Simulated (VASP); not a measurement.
# SrI2O6 (P2_1) in VASP: electric field gradients with r2SCAN

Aim: the electric field gradients of SrI2O6 with r2SCAN.

Program: VASP 6.6.1. These are calculated values, not measurements. Logs are shortened: lines on timing, memory, paths and dates and some standing lists are left out, and cuts for length are marked.

## (1) The cell of the first run

It takes space group P2_1 (No. 4, monoclinic). Conventional cell: a = 6.197 Å, b = 5.448 Å, c = 10.608 Å, α = 90.00°, β = 90.56°, γ = 90.00°. Sr (site symmetry 1) has 6 O at 2.48 to 2.56 Å within 3.3 Å. I (site symmetry 1) has 3 O at 1.83 Å within 2.4 Å. Within 2.4 Å of I (site symmetry 1) lie 3 O at 1.83 Å. Within 2.4 Å of O (site symmetry 1) lie 1 I at 1.83 Å. Within 2.4 Å of O (site symmetry 1) lie 1 I at 1.83 Å. O (site symmetry 1) has 1 I at 1.83 Å and 1 Sr at 2.49 Å within 2.5 Å. Within 2.5 Å of O (site symmetry 1) lie 1 I at 1.83 Å and 1 Sr at 2.48 Å. O (site symmetry 1) has 1 I at 1.83 Å within 2.4 Å.

## (2) Electric field gradients, r2SCAN

POSCAR

```
SrI2O6
1.0
    6.1967110000      0.0000000000      0.0000000000
    0.0000000000      5.4476080000      0.0000000000
   -0.1041710000      0.0000000000     10.6074020000
Sr I O
2 4 12
Direct
    0.2244040000      0.0967270000      0.7420960000
    0.7755960000      0.5967270000      0.2579040000
    0.2752340000      0.9944690000      0.3953180000
    0.2700790000      0.4863960000      0.0727300000
    0.7299210000      0.9863960000      0.9272700000
    0.7247660000      0.4944690000      0.6046820000
    0.0150030000      0.3382080000      0.1143760000
    0.1326730000      0.8117840000      0.2759850000
    0.1473180000      0.8835320000      0.5389590000
    0.3536010000      0.3060210000      0.9360110000
    0.4639440000      0.3386000000      0.5956560000
    0.5518940000      0.8535150000      0.8066530000
    0.4481060000      0.3535150000      0.1933470000
    0.5360560000      0.8386000000      0.4043440000
    0.6463990000      0.8060210000      0.0639890000
    0.8526820000      0.3835320000      0.4610410000
    0.8673270000      0.3117840000      0.7240150000
    0.9849970000      0.8382080000      0.8856240000
```

INCAR.step1

```
SYSTEM = SrI2O6
  PREC = Accurate
  ENCUT = 520
  ISMEAR = -1
  SIGMA = 0.02
  LREAL = Auto
  LASPH = .TRUE.
  NELM = 100
  NBANDS = 75
  GGA = PE
  ALGO = Normal
  EDIFF = 1E-4
  LWAVE = .TRUE.
  LCHARG = .FALSE.
```

INCAR.step2

```
SYSTEM = SrI2O6
  PREC = Accurate
  ENCUT = 520
  EDIFF = 1E-8
  ISMEAR = -1
  SIGMA = 0.02
  LREAL = Auto
  LASPH = .TRUE.
  NELM = 100
  ALGO = Normal
  ISIF = 2
  LWAVE = .FALSE.
  LCHARG = .FALSE.
  METAGGA = R2SCAN
  LMIXTAU = .TRUE.
  LEFG = .TRUE.
  NBANDS = 75
  ISTART = 1
```

KPOINTS

```
Automatic mesh
0
G
  4 4 2
  0 0 0
```

Potentials or basis: VASP PAW PBE potentials, release 64 (Sr_sv, I, O).

Launch:

```sh
> cat potpaw_PBE.64/Sr_sv/POTCAR potpaw_PBE.64/I/POTCAR potpaw_PBE.64/O/POTCAR > POTCAR
> cp INCAR.step1 INCAR
> mpirun -np 1 vasp_std > vasp.out
> cp INCAR.step2 INCAR
> mpirun -np 1 vasp_std > vasp.out
```

OUTCAR:

```text
SYSTEM = SrI2O6
   PREC = Accurate
   ENCUT = 520
   EDIFF = 1E-8
   ISMEAR = -1
   LREAL = Auto
   LASPH = .TRUE.
   NELM = 100
   ISIF = 2
   METAGGA = R2SCAN
   ISTART = 1

 ion  position               nearest neighbor table
   1  0.224  0.097  0.742-  10 2.48   9 2.49  17 2.51  12 2.51  11 2.53  18 2.56   5 3.71   5 3.73
                             3 3.74   6 4.04   6 4.06   4 4.11
   2  0.776  0.597  0.258-  15 2.48  16 2.49   8 2.51  13 2.51  14 2.53   7 2.56   4 3.71   4 3.73
                             6 3.74   3 4.04   3 4.06   5 4.11
   3  0.275  0.994  0.395-   9 1.83  14 1.83   8 1.83   1 3.74   2 4.04   2 4.06
   4  0.270  0.486  0.073-  13 1.83  10 1.83   7 1.83   2 3.71   2 3.73   1 4.11
   5  0.730  0.986  0.927-  12 1.83  15 1.83  18 1.83   1 3.71   1 3.73   2 4.11
   6  0.725  0.494  0.605-  16 1.83  11 1.83  17 1.83   2 3.74   1 4.04   1 4.06
   7  0.015  0.338  0.114-   4 1.83   2 2.56
   8  0.133  0.812  0.276-   3 1.83   2 2.51
   9  0.147  0.884  0.539-   3 1.83   1 2.49
  10  0.354  0.306  0.936-   4 1.83   1 2.48
  11  0.464  0.339  0.596-   6 1.83   1 2.53
  12  0.552  0.854  0.807-   5 1.83   1 2.51
  13  0.448  0.354  0.193-   4 1.83   2 2.51
  14  0.536  0.839  0.404-   3 1.83   2 2.53
  15  0.646  0.806  0.064-   5 1.83   2 2.48
  16  0.853  0.384  0.461-   6 1.83   2 2.49
  17  0.867  0.312  0.724-   6 1.83   1 2.51
  18  0.985  0.838  0.886-   5 1.83   1 2.56

  LATTYP: Found a simple monoclinic cell.
 ALAT       =     6.1967110000
 B/A-ratio  =     0.8791128068
 C/A-ratio  =     1.7118619052
 COS(beta)  =    -0.0098201216

  Lattice vectors:

 A1 = (   6.1967110000,   0.0000000000,   0.0000000000)
 A2 = (   0.0000000000,   5.4476080000,   0.0000000000)
 A3 = (  -0.1041710000,   0.0000000000,  10.6074020000)

Analysis of symmetry for initial positions (statically):
=====================================================================
 Subroutine PRICEL returns:
 Original cell was already a primitive cell.

 Routine SETGRP: Setting up the symmetry group for a
 simple monoclinic supercell.

 Subroutine GETGRP returns: Found  2 space group operations
 (whereof  1 operations were pure point group operations)
 out of a pool of  4 trial point group operations.

The static configuration has the point symmetry C_1 .
 The point group associated with its full space group is C_2 .

Analysis of symmetry for dynamics (positions and initial velocities):
=====================================================================
 Subroutine PRICEL returns:
 Original cell was already a primitive cell.

 Routine SETGRP: Setting up the symmetry group for a
 simple monoclinic supercell.

 Subroutine GETGRP returns: Found  2 space group operations
 (whereof  1 operations were pure point group operations)
 out of a pool of  4 trial point group operations.

The dynamic configuration has the point symmetry C_1 .
 The point group associated with its full space group is C_2 .

 Subroutine INISYM returns: Found  2 space group operations
 (whereof  1 operations are pure point group operations),
 and found     1 'primitive' translations

----------------------------------------------------------------------------------------

                                     Primitive cell

  volume of cell :     358.0767

  direct lattice vectors                    reciprocal lattice vectors
     6.196711000  0.000000000  0.000000000     0.161375930  0.000000000  0.001584808
     0.000000000  5.447608000  0.000000000     0.000000000  0.183566806  0.000000000
    -0.104171000  0.000000000 10.607402000     0.000000000  0.000000000  0.094273791

  length of vectors
     6.196711000  5.447608000 10.607913498     0.161383712  0.183566806  0.094273791

  position of ions in fractional coordinates (direct lattice)
     0.224404000  0.096727000  0.742096000
     0.775596000  0.596727000  0.257904000
     0.275234000  0.994469000  0.395318000
     0.270079000  0.486396000  0.072730000
     0.729921000  0.986396000  0.927270000
     0.724766000  0.494469000  0.604682000
[... 105 lines left out ...]
   ISYM   =      2    0-nonsym 1-usesym 2-fastsym
   POTIM  = 0.5000    time-step for ionic-motion
   TEBEG  =    0.0;   TEEND  =   0.0 temperature during run
   PSTRESS=    0.0 pullay stress
   NELECT =     120.0000    total number of electrons
   NUPDOWN=      -1.0000    fix difference up-down
   EMIN   =  10.00;   EMAX   =-10.00  energy-range for DOS
   EFERMI =   0.00;   METHOD = LEGACY
   ISMEAR =    -1;   SIGMA  =   0.02  broadening in eV -4-tet -1-fermi 0-gaus
   EFERMI_NEDOS =   21; number of points for ismear=-14 and -15
   IALGO  =     38    algorithm
   IMIX   =      4    mixing-type and parameters
     AMIX     =   0.40;   BMIX     =  1.00
     AMIX_MAG =   1.60;   BMIX_MAG =  1.00
  volume/ion in A,a.u.               =      19.89       134.25
  Fermi-wavevector in a.u.,A,eV,Ry     =   1.137129  2.148863 17.593193  1.293063
  Thomas-Fermi vector in A             =   2.273834
   LORBIT       =      0    0 simple, 1 ext, 2 COOP (PROOUT), +10 PAW based schemes
   METAGGA = R2SCAN    functional components
   LHFCALC =     F    Hartree Fock is set to
   AEXX    =    0.0000 exact exchange contribution
   IVDW    =     0    specifies the selected vdW correction
   LEPSILON=     F    determine dielectric tensor
   LRPA    =     F    only Hartree local field effects (RPA)
 non-spin polarized calculation
  energy-cutoff  :      520.00
  volume of cell :      358.08
 maximum number of plane-waves:      9696
 NGX is ok and might be reduce to    48
   NGX = 23   NGY = 21   NGZ = 39

 number of electron     119.9999991 magnetization

 Free energy of the ion-electron system (eV)
  ---------------------------------------------------
  ext. energy  EPLUGINS =         0.00000000
  ---------------------------------------------------
  free energy    TOTEN  =      -220.10830160 eV

  energy without entropy =     -220.10830160  energy(sigma->0) =     -220.10830160

 E-fermi :   0.6423     XC(G=0):  -8.8682

 val. band max:        0.1634375344   @ k =   0.0000   0.0000   0.5000
 cond. band min:       4.3748618620   @ k =   0.5000   0.0000   0.0000
 fundamental gap:      4.2114243276
 Fermi energy:         0.6423446280

 k-point     1 :       0.0000    0.0000    0.0000
  band No.  band energies     occupation
      1     -32.6883      2.00000
      2     -32.6881      2.00000
      3     -20.1728      2.00000
      4     -20.0922      2.00000
      5     -20.0197      2.00000
      6     -19.8754      2.00000
[... 1339 lines left out ...]
     71       6.5859      0.00000
     72       6.5859      0.00000
 [bands above 72 left out]

------------------------ aborting loop because EDIFF is reached ----------------------------------------

  FORCE on cell =-STRESS in cart. coord.  units (eV):
  Direction    XX          YY          ZZ          XY          YZ          ZX
  --------------------------------------------------------------------------------------
  -------------------------------------------------------------------------------------
  Total       -8.1960263     -5.6044565     -8.2457121      0.0000000      0.0000000      0.2858549
  in kB      -36.6722710    -25.0765603    -36.8945851      0.0000000      0.0000000      1.2790284
  external PRESSURE =     -32.8811388 kB  Pullay stress =       0.0000000 kB

 VOLUME and BASIS-vectors are now :
 -----------------------------------------------------------------------------
  energy-cutoff  :      520.00
  volume of cell :      358.08
      direct lattice vectors                 reciprocal lattice vectors
     6.196711000  0.000000000  0.000000000     0.161375930  0.000000000  0.001584808
     0.000000000  5.447608000  0.000000000     0.000000000  0.183566806  0.000000000
    -0.104171000  0.000000000 10.607402000     0.000000000  0.000000000  0.094273791

 POSITION                                       TOTAL-FORCE (eV/Angst)
 -----------------------------------------------------------------------------------
      1.31326      0.52693      7.87171        -0.016706     -0.032529      0.008603
      4.77928      3.25073      2.73569         0.016706     -0.032529     -0.008603
      1.66436      5.41748      4.19330        -0.037797     -0.786660      0.197158
      1.66603      2.64969      0.77148         0.000556     -0.813472     -0.017739
      4.42651      5.37350      9.83593        -0.000556     -0.813472      0.017739
      4.42818      2.69367      6.41411         0.037797     -0.786660     -0.197158
[... 10 lines left out ...]
      5.29915      1.69848      7.67992        -0.337815      0.270117     -0.476441
      6.01149      4.56623      9.39417        -0.621224      0.389493      0.165237
 -----------------------------------------------------------------------------------
    total drift:                               -0.000000      0.001295      0.000002

  FREE ENERGIE OF THE ION-ELECTRON SYSTEM (eV)
  ---------------------------------------------------
  free  energy   TOTEN  =      -220.1083015969 eV

  energy  without entropy=     -220.1083015969  energy(sigma->0) =     -220.10830160

 Electric field gradients (V/A^2)
---------------------------------------------------------------------
 ion       V_xx      V_yy      V_zz      V_xy      V_xz      V_yz
---------------------------------------------------------------------
   1     -22.196    56.367   -34.171     2.444    -8.465    -4.872
   2     -22.196    56.367   -34.171    -2.444    -8.465     4.872
   3     257.543  -495.340   237.798    -0.957    19.743   126.751
   4     241.723  -496.509   254.786     4.905   -10.883   111.192
   5     241.723  -496.509   254.786    -4.905   -10.883  -111.192
   6     257.543  -495.340   237.798     0.957    19.743  -126.751
[... 10 lines left out ...]
  17     -14.208   -14.836    29.044   -53.107    64.101   -93.553
  18      86.666   -35.554   -51.112   -89.614   -47.260    17.622
---------------------------------------------------------------------

 Electric field gradients after diagonalization (V/A^2)
 (convention: |V_zz| > |V_xx| > |V_yy|)
----------------------------------------------------------------------
 ion       V_xx      V_yy      V_zz     asymmetry (V_yy - V_xx)/ V_zz
----------------------------------------------------------------------
   1     -38.661   -18.075    56.736       0.363
   2     -38.661   -18.075    56.736       0.363
   3     277.656   239.003  -516.658       0.075
   4     274.038   238.636  -512.674       0.069
   5     274.038   238.636  -512.674       0.069
   6     277.656   239.003  -516.658       0.075
[... 10 lines left out ...]
  17     -89.071   -57.268   146.339       0.217
  18     -84.809   -61.874   146.683       0.156
----------------------------------------------------------------------

           NMR quadrupolar parameters

 Cq : quadrupolar parameter    Cq=e*Q*V_zz/h
 eta: asymmetry parameters     (V_yy - V_xx)/ V_zz
 Q  : nuclear electric quadrupole moment in mb (millibarn)
----------------------------------------------------------------------
 ion       Cq(MHz)       eta       Q (mb)
----------------------------------------------------------------------
   1       0.137       0.363       1.000
   2       0.137       0.363       1.000
   3      -1.249       0.075       1.000
   4      -1.240       0.069       1.000
   5      -1.240       0.069       1.000
   6      -1.249       0.075       1.000
[... 10 lines left out ...]
  17       0.354       0.217       1.000
  18       0.355       0.156       1.000
----------------------------------------------------------------------
```

It took 27 min on 1 thread of AMD EPYC 9R45 (Zen 5), shared host; peak memory 0.59 GiB.

What came out:

```yaml
Free_energy: -220.1083 eV
Pressure: -3.3 GPa
Largest_force: 0.821 eV/Å
Band_gap_on_the_k_mesh: 4.21 eV (least direct gap 4.25 eV)
Largest_electric_field_gradient_by_atom: Sr +56.7; I -516.7, -512.7 (each value once); O +146.7, +146.3, +148.9, +144.2, +150.2, +152.0 (each value once) V/Å²
```

Forces in eV/Å, atoms in the order of the input:
```
Sr  -0.017 -0.033  0.009
Sr   0.017 -0.033 -0.009
I   -0.038 -0.787  0.197
I    0.001 -0.813 -0.018
I   -0.001 -0.813  0.018
I    0.038 -0.787 -0.197
O    0.621  0.389 -0.165
O    0.338  0.270  0.476
O    0.438  0.232 -0.654
O   -0.270  0.265  0.592
O    0.604  0.202  0.133
O    0.384  0.274  0.515
O   -0.384  0.274 -0.515
O   -0.604  0.202 -0.133
O    0.270  0.265 -0.592
O   -0.438  0.232  0.654
O   -0.338  0.270 -0.476
O   -0.621  0.389  0.165
```

Electric field gradients, principal values (V/Å²):
| atom | least | middle | greatest (by size) |
| --- | --- | --- | --- |
| 1 Sr | -18.075 | -38.661 | 56.736 |
| 2 Sr | -18.075 | -38.661 | 56.736 |
| 3 I | 239.003 | 277.656 | -516.658 |
| 4 I | 238.636 | 274.038 | -512.674 |
| 5 I | 238.636 | 274.038 | -512.674 |
| 6 I | 239.003 | 277.656 | -516.658 |
| 7 O | -61.874 | -84.809 | 146.683 |
| 8 O | -57.268 | -89.071 | 146.339 |
| 9 O | -63.981 | -84.948 | 148.930 |
| 10 O | -59.968 | -84.197 | 144.165 |
| 11 O | -64.473 | -85.764 | 150.237 |
| 12 O | -71.251 | -80.768 | 152.019 |
| 13 O | -71.251 | -80.768 | 152.019 |
| 14 O | -64.473 | -85.764 | 150.237 |
| 15 O | -59.968 | -84.197 | 144.165 |
| 16 O | -63.981 | -84.948 | 148.930 |
| 17 O | -57.268 | -89.071 | 146.339 |
| 18 O | -61.874 | -84.809 | 146.683 |

Caveat: the cell stands under tension; without QUAD_EFG the Cq values of the log hold for a quadrupole moment of 1 mb, not for the nuclei; the PAW data sets were made with another functional, which shifts forces and pressure a little; spin-orbit coupling is left out, which moves the levels of the heavy elements.
